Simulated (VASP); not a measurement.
Wanted: the native input for a VASP 6.6.1 run.

```
Task                   : single point
Functional             : PBE
Potentials or basis    : VASP PAW PBE potentials, release 64 (Sn_d, Pd)
Cutoff                 : 520 eV
k mesh                 : 2 × 2 × 2
Occupations            : methfessel-paxton, width 0.15 eV
Spin                   : no spin polarisation
Dipole correction      : no
Further INCAR settings : LREAL = Auto; ALGO = Fast; EDIFF = 1e-06; NBANDS = 102
```

The structure of Sn7Pd8 (a cell with a defect) lies in POSCAR:

```
Sn7Pd8
1.0
    6.3845053100      0.0000000000      0.0000000000
    0.0000000000      7.8111538800      0.0000000000
    0.0000000000      0.0000000000      6.1922618800
Sn Pd
7 8
Direct
    0.5925348663      0.1228905505      0.1536776090
    0.9258059494      0.1207246733      0.7039718417
    0.0867927855      0.3851263266      0.3085408914
    0.3918184540      0.3630342000      0.8152980442
    0.5734724653      0.6460630628      0.1851745004
    0.1127500041      0.8633971502      0.3315370118
    0.8211389521      0.6445056745      0.6889291963
    0.1838233259      0.1174570382      0.0355014055
    0.3144727590      0.1359488004      0.4965205057
    0.6902935758      0.3554948530      0.4856076920
    0.8086228689      0.3910226385      0.9805867577
    0.1812307992      0.6263342235     -0.0033661367
    0.3221521324      0.6140355284      0.5253130541
    0.6777217325      0.9122137535      0.4824941286
    0.8374238473      0.8721831761      1.0059534175
```

One way to write it, as run:

INCAR

```
ALGO = Fast ; EDIFF = 1E-6
ENCUT = 520 ; GGA = PE
ISIF = 2 ; ISMEAR = 1
LASPH = True ; LCHARG = False
LREAL = Auto ; LWAVE = False
NBANDS = 102 ; NELM = 60
PREC = Accurate ; SIGMA = 0.15
```

KPOINTS

```
k-points
0
Gamma
  2 2 2
```

Potentials or basis: VASP PAW PBE potentials, release 64 (Sn_d, Pd).

Command:

```sh
$ cat potpaw_PBE.64/Sn_d/POTCAR potpaw_PBE.64/Pd/POTCAR > POTCAR
$ mpirun -np 1 vasp_std > vasp.out
```

Results of the run:

```yaml
Pressure: 0.4 GPa
Largest_force: 0.710 eV/Å
Band_gap_on_the_k_mesh: none (metal or under the smearing width)
```

Caveat: the k mesh is coarse (spacing up to 0.51 Å⁻¹), so the values aren't converged.

Wall time 4.8 min on 1 thread of Intel(R) Xeon(R) Platinum 8488C (Sapphire Rapids), on a shared host, peak memory 0.43 GiB.
